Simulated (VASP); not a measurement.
# Gap of Cu2O (Cuprite), level by level, part 2 of 6

Aim: compute the gap of Cu2O (Cuprite) from the cheapest level upwards and hold each value against experiment. The start is a cell from a database of measured crystal structures.

VASP 6.6.1, plane waves and PAW; the level of theory is named at each step.

So far, least gap on mesh and path (eV): step 2 (bands, level LDA) 0.545.

The database entry behind the starting cell differs from later determinations by our own check (0.1 to 0.3 % short, probably kX units), so it need not match the best structure at ambient conditions.

## (3) Bands with PBEsol

This step: PBEsol; plane waves and PAW (Cu, O) (VASP 6.6.1).

PBEsol restores the gradient expansion of exchange and is tuned for the cells of solids.

Input file INCAR:

```
SYSTEM = Cu2O
PREC = Accurate
ENCUT = 520
EDIFF = 1E-06
NELM = 100
ISMEAR = 0
SIGMA = 0.02
LREAL = .FALSE.
ALGO = Normal
GGA = PS
NBANDS = 44
LASPH = .TRUE.
LORBIT = 11
LWAVE = .FALSE.
LCHARG = .FALSE.
KPAR = 2
NCORE = 4
```

Input file POSCAR:

```
Cu2O
1.0
    4.2600000000      0.0000000000      0.0000000000
    0.0000000000      4.2600000000      0.0000000000
    0.0000000000      0.0000000000      4.2600000000
Cu O
4 2
Direct
    0.2500000000      0.2500000000      0.2500000000
    0.2500000000      0.7500000000      0.7500000000
    0.7500000000      0.7500000000      0.2500000000
    0.7500000000      0.2500000000      0.7500000000
    0.0000000000      0.0000000000      0.0000000000
    0.5000000000      0.5000000000      0.5000000000
```

Input file KPOINTS:

```
Automatic mesh
0
Gamma
3 3 3
0 0 0
```

Input file KPOINTS_OPT:

```
Line mode
16
Line-mode
Reciprocal
  0.00000000   0.00000000   0.00000000 GAMMA
  0.00000000   0.50000000   0.00000000 X

  0.00000000   0.50000000   0.00000000 X
  0.50000000   0.50000000   0.00000000 M

  0.50000000   0.50000000   0.00000000 M
  0.00000000   0.00000000   0.00000000 GAMMA

  0.00000000   0.00000000   0.00000000 GAMMA
  0.50000000   0.50000000   0.50000000 R

  0.50000000   0.50000000   0.50000000 R
  0.00000000   0.50000000   0.00000000 X

  0.50000000   0.50000000   0.00000000 M
  0.50000000   0.50000000   0.50000000 R
```

Potentials, in the order of the species: Cu and O (PBE family, release 64).

Launch:

```console
$ mpirun -np 8 vasp_std
```

Numbers of over 12 decimals in the logs are rounded to 6 here.

Output:

```text
[banner, memory and clock lines left out]
running    8 mpi-ranks, on    1 nodes
 distrk:  each k-point on    4 cores,    2 groups
 distr:  one band on    4 cores,    1 groups

 POSCAR found type information on POSCAR CuO
 POSCAR found :  2 types and       6 ions
 [... a notice as in an earlier step ...]

 LDA part: xc-table for (Slater+PW92), standard interpolation
 POSCAR, INCAR and KPOINTS ok, starting setup
 FFT: planning ... GRIDC
 FFT: planning ... GRID_SOFT
 FFT: planning ... GRID
 WAVECAR not read
 entering main loop
       N       E                     dE             d eps       ncg     rms          rms(c)
DAV:   1     0.555916670047E+03    0.55592E+03   -0.23466E+04   352   0.197E+03
DAV:   2     0.634202487757E+02   -0.49250E+03   -0.45548E+03   352   0.405E+02
DAV:   3    -0.304472948447E+02   -0.93868E+02   -0.87806E+02   392   0.189E+02
DAV:   4    -0.361189262538E+02   -0.56716E+01   -0.55844E+01   480   0.545E+01
DAV:   5    -0.361966389780E+02   -0.77713E-01   -0.77665E-01   456   0.669E+00    0.195E+01
DAV:   6    -0.341804266427E+02    0.20162E+01   -0.47845E+01   456   0.124E+02    0.139E+01
DAV:   7    -0.299337340270E+02    0.42467E+01   -0.13039E+01   468   0.802E+01    0.282E+00
DAV:   8    -0.299503315731E+02   -0.16598E-01   -0.99762E-01   492   0.650E+00    0.149E+00
DAV:   9    -0.299247789965E+02    0.25553E-01   -0.48305E-02   456   0.261E+00    0.568E-01
DAV:  10    -0.299199025114E+02    0.48765E-02   -0.19590E-02   472   0.212E+00    0.189E-01
DAV:  11    -0.299196223630E+02    0.28015E-03   -0.20915E-03   484   0.546E-01    0.749E-02
DAV:  12    -0.299195251153E+02    0.97248E-04   -0.30727E-04   480   0.186E-01    0.163E-02
DAV:  13    -0.299195272632E+02   -0.21479E-05   -0.64803E-05   460   0.937E-02    0.693E-03
DAV:  14    -0.299195268117E+02    0.45147E-06   -0.51161E-06   380   0.357E-02
   1 F= -.29919527E+02 E0= -.29919527E+02  d E =-.574486E-40
 Start KPOINTS_OPT (optional k-point list driver)
k-point batch [1-4\96]
       N       E                     dE             ncg
DAV:   1     0.239389778011E+04    0.20585E+04      360
DAV:   2     0.498185223707E+03   -0.18957E+04      352
DAV:   3     0.134312126759E+03   -0.36387E+03      396
DAV:   4     0.110892006417E+03   -0.23420E+02      496
DAV:   5     0.110666253195E+03   -0.22575E+00      420
DAV:   6     0.110661725209E+03   -0.45280E-02      508
DAV:   7     0.110661647614E+03   -0.77594E-04      444
DAV:   8     0.110661644059E+03   -0.35549E-05      420
DAV:   9     0.110661643922E+03   -0.13769E-06      276
[...]
k-point batch [93-96\96]
       N       E                     dE             ncg
DAV:   1     0.234119681228E+04   -0.56245E+04      360
DAV:   2     0.463935120036E+03   -0.18773E+04      352
DAV:   3     0.116597395437E+03   -0.34734E+03      368
DAV:   4     0.992137895507E+02   -0.17384E+02      480
DAV:   5     0.990165978515E+02   -0.19719E+00      432
DAV:   6     0.990122318121E+02   -0.43660E-02      460
DAV:   7     0.990120942408E+02   -0.13757E-03      432
DAV:   8     0.990120878708E+02   -0.63699E-05      356
DAV:   9     0.990120875064E+02   -0.36443E-06      320
```

Elapsed: 43 s, on 8 MPI ranks of Intel Xeon Platinum 8488C (Sapphire Rapids), shared host; peak memory 1.1 GiB; 4.4 min of CPU time.

Parts of OUTCAR (step 3):

```text
 Found      4 irreducible k-points:

   NELECT =      56.0000    total number of electrons

 E-fermi :   4.8051

 k-point     1 :       0.0000    0.0000    0.0000
  band No.  band energies     occupation
    ...
     24       3.0472      2.00000
     25       3.0472      2.00000
     26       4.6197      2.00000
     27       4.6197      2.00000
     28       4.6197      2.00000
     29       5.1239      0.00000
     30       5.7881      0.00000
     31       5.7881      0.00000
     32      12.5188      0.00000
     33      12.5188      0.00000
    ...

 k-point     2 :       0.3333    0.0000    0.0000
  band No.  band energies     occupation
    ...
     24       2.9499      2.00000
     25       3.2165      2.00000
     26       3.2165      2.00000
     27       4.3657      2.00000
     28       4.3657      2.00000
     29       6.0257      0.00000
     30       7.3108      0.00000
     31       7.3426      0.00000
     32      10.5761      0.00000
     33      12.1257      0.00000
    ...

  Total       -0.9966075     -0.9966075     -0.9966075     -0.0000000     -0.0000000     -0.0000000
  in kB      -20.6540848    -20.6540848    -20.6540848     -0.0000000     -0.0000000     -0.0000000
  external PRESSURE =     -20.6540848 kB  Pullay stress =       0.0000000 kB

 POSITION                                       TOTAL-FORCE (eV/Angst)
 -----------------------------------------------------------------------------------
      1.06500      1.06500      1.06500        -0.000000      0.000000      0.000000
      1.06500      3.19500      3.19500         0.000000      0.000000     -0.000000
      3.19500      3.19500      1.06500         0.000000     -0.000000     -0.000000
      3.19500      1.06500      3.19500        -0.000000     -0.000000      0.000000
      0.00000      0.00000      0.00000        -0.000000      0.000000      0.000000
      2.13000      2.13000      2.13000        -0.000000      0.000000      0.000000
 -----------------------------------------------------------------------------------
    total drift:                               -0.000000      0.000000      0.000000

  FREE ENERGIE OF THE ION-ELECTRON SYSTEM (eV)
  ---------------------------------------------------
  free  energy   TOTEN  =       -29.9195268117 eV

  energy  without entropy=      -29.9195268117  energy(sigma->0) =      -29.91952681

 total charge
# of ion       s       p       d       tot
------------------------------------------
    1        0.429   0.329   9.223   9.981
    2        0.429   0.329   9.223   9.981
    3        0.429   0.329   9.223   9.981
    4        0.429   0.329   9.223   9.981
    5        1.538   3.468   0.000   5.006
    6        1.538   3.468   0.000   5.006
--------------------------------------------------
tot          4.793   8.253  36.891  49.937

[... 9 parts as in an earlier step ...]

[... 3 further parts left out ...]
```

The PAW data sets were made with PBE, which is usual practice but a small mismatch for other functionals. At this level the cell is under a tension of 2.1 GPa, so at these settings it is away from equilibrium.

This step gave:

```
free energy (TOTEN)               : -29.92 eV
Fermi energy                      : 4.805 eV
pressure                          : -2.065 GPa
least gap on mesh and path        : 0.5040 eV
least direct gap on mesh and path : 0.5042 eV
```

The electronic bands at the labelled points (eV, zero at the valence-band top; v1 is the highest filled band, c1 the lowest empty one):

```
          point     v4     v3     v2     v1    c1    c2    c3    c4
              Γ  -1.57   0.00   0.00   0.00  0.50  1.17  1.17  7.90
0.47 of the way  -1.57  -1.29  -0.13  -0.13  0.97  1.98  2.49  7.13
              X  -1.19  -1.19  -0.40  -0.40  2.24  2.24  4.17  4.17
0.53 of the way  -1.24  -1.24  -0.56  -0.56  2.18  2.18  3.85  3.85
              M  -1.21  -1.21  -0.66  -0.66  1.86  1.86  3.83  3.83
0.53 of the way  -1.52  -1.21  -0.56  -0.25  1.34  2.46  3.03  5.60
              Γ  -1.57   0.00   0.00   0.00  0.50  1.17  1.17  7.90
0.53 of the way  -1.44  -0.86  -0.86  -0.54  1.96  3.15  3.15  4.39
              R  -1.01  -0.57  -0.57  -0.57  2.40  2.40  2.40  4.86
0.53 of the way  -1.32  -1.11  -0.67  -0.57  2.28  2.80  3.11  4.42
              X  -1.19  -1.19  -0.40  -0.40  2.24  2.24  4.17  4.17
      jump to M  -1.21  -1.21  -0.66  -0.66  1.86  1.86  3.83  3.83
0.47 of the way  -0.99  -0.99  -0.86  -0.60  1.68  3.32  3.33  3.33
              R  -1.01  -0.57  -0.57  -0.57  2.40  2.40  2.40  4.86
```

Of the projections kept (Cu, O), the largest for each band there; the rest of the weight can lie on other orbitals:

```
point       v4       v3       v2       v1       c1       c2       c3       c4
    Γ  Cu 1.00  Cu 0.86  Cu 0.86  Cu 0.86  Cu 0.87  Cu 1.00  Cu 1.00  Cu 0.63
    X  Cu 0.84  Cu 0.84  Cu 0.87  Cu 0.87  Cu 0.64  Cu 0.64  Cu 1.00  Cu 1.00
    M  Cu 0.84  Cu 0.84  Cu 0.87  Cu 0.87  Cu 0.88  Cu 0.88  Cu 0.51  Cu 0.51
    Γ  Cu 1.00  Cu 0.86  Cu 0.86  Cu 0.86  Cu 0.87  Cu 1.00  Cu 1.00  Cu 0.63
    R  Cu 0.97  Cu 0.92  Cu 0.92  Cu 0.92  Cu 0.54  Cu 0.54  Cu 0.54  Cu 0.63
    X  Cu 0.84  Cu 0.84  Cu 0.87  Cu 0.87  Cu 0.64  Cu 0.64  Cu 1.00  Cu 1.00
```

The gap is 0.50 eV, direct at Γ. Against LDA that is -0.04 eV; the cost is about the same. The direct gap lies -1.67 eV from the measured 2.17 eV.

## (4) Bands with PBE

This step: PBE; plane waves and PAW (Cu, O) (VASP 6.6.1).

PBE, the usual starting point, adds the gradient of the density.

Edit INCAR of step 3 so:

```diff
@@ -9,3 +9,3 @@
 ALGO = Normal
-GGA = PS
+GGA = PE
 NBANDS = 44
```

POSCAR is that of step 3.

KPOINTS is that of step 3.

KPOINTS_OPT is that of step 3.

Launch:

```console
$ mpirun -np 8 vasp_std
```

Output:

```text
[banner, memory and clock lines left out]
running    8 mpi-ranks, on    1 nodes
[...]
LDA part: xc-table for (Slater+PW92), standard interpolation
 POSCAR, INCAR and KPOINTS ok, starting setup
[...]
entering main loop
       N       E                     dE             d eps       ncg     rms          rms(c)
DAV:   1     0.560609717990E+03    0.56061E+03   -0.23526E+04   352   0.198E+03
DAV:   2     0.674195075401E+02   -0.49319E+03   -0.45566E+03   352   0.407E+02
DAV:   3    -0.275130299414E+02   -0.94933E+02   -0.88898E+02   384   0.190E+02
DAV:   4    -0.332647383065E+02   -0.57517E+01   -0.56644E+01   488   0.546E+01
[...]
DAV:  12    -0.272195579364E+02    0.43819E-04   -0.26759E-04   460   0.162E-01    0.120E-02
DAV:  13    -0.272195579588E+02   -0.22421E-07   -0.27704E-05   452   0.668E-02    0.327E-03
DAV:  14    -0.272195581071E+02   -0.14827E-06   -0.36373E-06   336   0.244E-02
   1 F= -.27219558E+02 E0= -.27219558E+02  d E =-.562731E-11
 Start KPOINTS_OPT (optional k-point list driver)
k-point batch [1-4\96]
       N       E                     dE             ncg
DAV:   1     0.243666385680E+04    0.21013E+04      360
DAV:   2     0.539635713335E+03   -0.18970E+04      352
DAV:   3     0.173370173034E+03   -0.36627E+03      404
DAV:   4     0.149972348281E+03   -0.23398E+02      496
DAV:   5     0.149749468033E+03   -0.22288E+00      420
DAV:   6     0.149745009136E+03   -0.44589E-02      500
DAV:   7     0.149744931934E+03   -0.77202E-04      444
DAV:   8     0.149744928827E+03   -0.31065E-05      436
DAV:   9     0.149744928713E+03   -0.11398E-06      276
[...]
k-point batch [93-96\96]
       N       E                     dE             ncg
DAV:   1     0.238456198740E+04   -0.55811E+04      360
DAV:   2     0.504703776809E+03   -0.18799E+04      352
DAV:   3     0.155904671878E+03   -0.34880E+03      368
DAV:   4     0.138432734739E+03   -0.17472E+02      480
DAV:   5     0.138234779739E+03   -0.19795E+00      432
DAV:   6     0.138230370256E+03   -0.44095E-02      460
DAV:   7     0.138230226596E+03   -0.14366E-03      424
DAV:   8     0.138230218911E+03   -0.76851E-05      364
DAV:   9     0.138230218490E+03   -0.42120E-06      320
```

Run time: 40 s. Hardware: 8 MPI ranks; peak memory 1.1 GiB.

OUTCAR, selected parts (step 4):

```text
  Total        2.1385950      2.1385950      2.1385950     -0.0000000     -0.0000000     -0.0000000
  in kB       44.3210800     44.3210800     44.3210800     -0.0000000     -0.0000000     -0.0000000
  external PRESSURE =      44.3210800 kB  Pullay stress =       0.0000000 kB

 POSITION                                       TOTAL-FORCE (eV/Angst)
 -----------------------------------------------------------------------------------
      1.06500      1.06500      1.06500         0.000000     -0.000000      0.000000
      1.06500      3.19500      3.19500         0.000000     -0.000000      0.000000
      3.19500      3.19500      1.06500        -0.000000      0.000000     -0.000000
      3.19500      1.06500      3.19500         0.000000      0.000000     -0.000000
      0.00000      0.00000      0.00000        -0.000000     -0.000000     -0.000000
      2.13000      2.13000      2.13000        -0.000000     -0.000000     -0.000000
 -----------------------------------------------------------------------------------
    total drift:                               -0.000000      0.000000      0.000000

  FREE ENERGIE OF THE ION-ELECTRON SYSTEM (eV)
  ---------------------------------------------------
  free  energy   TOTEN  =       -27.2195581071 eV

  energy  without entropy=      -27.2195581071  energy(sigma->0) =      -27.21955811

[... 2 parts as in an earlier step ...]

[... 1 further part left out ...]
[key lines of the parts left out:]
E-fermi :   4.8746
```

At this level the cell is under a pressure of 4.4 GPa, so at these settings it is away from equilibrium.

Electronic bands along the path, in eV, zero at the valence-band top; v1 is the highest filled band, c1 the lowest empty one:

```
          point     v4     v3     v2     v1    c1    c2    c3    c4
              Γ  -1.58   0.00   0.00   0.00  0.54  1.24  1.24  7.95
0.47 of the way  -1.58  -1.27  -0.13  -0.13  1.00  2.05  2.53  7.19
              X  -1.20  -1.20  -0.39  -0.39  2.27  2.27  4.23  4.23
0.53 of the way  -1.25  -1.25  -0.55  -0.55  2.22  2.22  3.90  3.90
              M  -1.21  -1.21  -0.66  -0.66  1.92  1.92  3.86  3.86
0.53 of the way  -1.53  -1.21  -0.55  -0.25  1.38  2.51  3.06  5.66
              Γ  -1.58   0.00   0.00   0.00  0.54  1.24  1.24  7.95
0.53 of the way  -1.44  -0.85  -0.85  -0.53  1.99  3.19  3.19  4.45
              R  -0.99  -0.57  -0.57  -0.57  2.46  2.46  2.46  4.89
0.53 of the way  -1.32  -1.11  -0.66  -0.57  2.32  2.83  3.17  4.47
              X  -1.20  -1.20  -0.39  -0.39  2.27  2.27  4.23  4.23
      jump to M  -1.21  -1.21  -0.66  -0.66  1.92  1.92  3.86  3.86
0.47 of the way  -0.99  -0.99  -0.84  -0.60  1.74  3.37  3.38  3.38
              R  -0.99  -0.57  -0.57  -0.57  2.46  2.46  2.46  4.89
```

Of the projections kept (Cu, O), the largest for each band there; the rest of the weight can lie on other orbitals:

| point | v4 | v3 | v2 | v1 | c1 | c2 | c3 | c4 |
| --- | --- | --- | --- | --- | --- | --- | --- | --- |
| Γ | Cu 1.00 | Cu 0.86 | Cu 0.86 | Cu 0.86 | Cu 0.87 | Cu 1.00 | Cu 1.00 | Cu 0.64 |
| X | Cu 0.83 | Cu 0.83 | Cu 0.87 | Cu 0.87 | Cu 0.64 | Cu 0.64 | Cu 1.00 | Cu 1.00 |
| M | Cu 0.84 | Cu 0.84 | Cu 0.87 | Cu 0.87 | Cu 0.88 | Cu 0.88 | Cu 0.51 | Cu 0.51 |
| Γ | Cu 1.00 | Cu 0.86 | Cu 0.86 | Cu 0.86 | Cu 0.87 | Cu 1.00 | Cu 1.00 | Cu 0.64 |
| R | Cu 0.98 | Cu 0.92 | Cu 0.92 | Cu 0.92 | Cu 0.55 | Cu 0.55 | Cu 0.55 | Cu 0.63 |
| X | Cu 0.83 | Cu 0.83 | Cu 0.87 | Cu 0.87 | Cu 0.64 | Cu 0.64 | Cu 1.00 | Cu 1.00 |

The gap is 0.54 eV, direct at Γ. Against LDA that is -0.01 eV; the cost is about the same. The direct gap lies -1.63 eV from the measured 2.17 eV.

(Part 2 of 6 ends here.)

[Lines on the potential files, build, host, timing and source positions are cut from VASP's logs without a mark.]

[Logs are printed without paths, hosts, clocks, repeated set-up lines and the standing remarks that a program may print on its own settings, such as how far it seeks lower states.]

[Hosts, paths, dates, database ids (printed as entryN), source tags and the programs' standing remarks are cut or masked in the printed files.]

[A measured line is paired with the nearest computed mode of its activity, which favours agreement.]

[In band tables of VASP the shares of atoms and orbitals are scaled to a sum of 1 inside the atoms' spheres.]
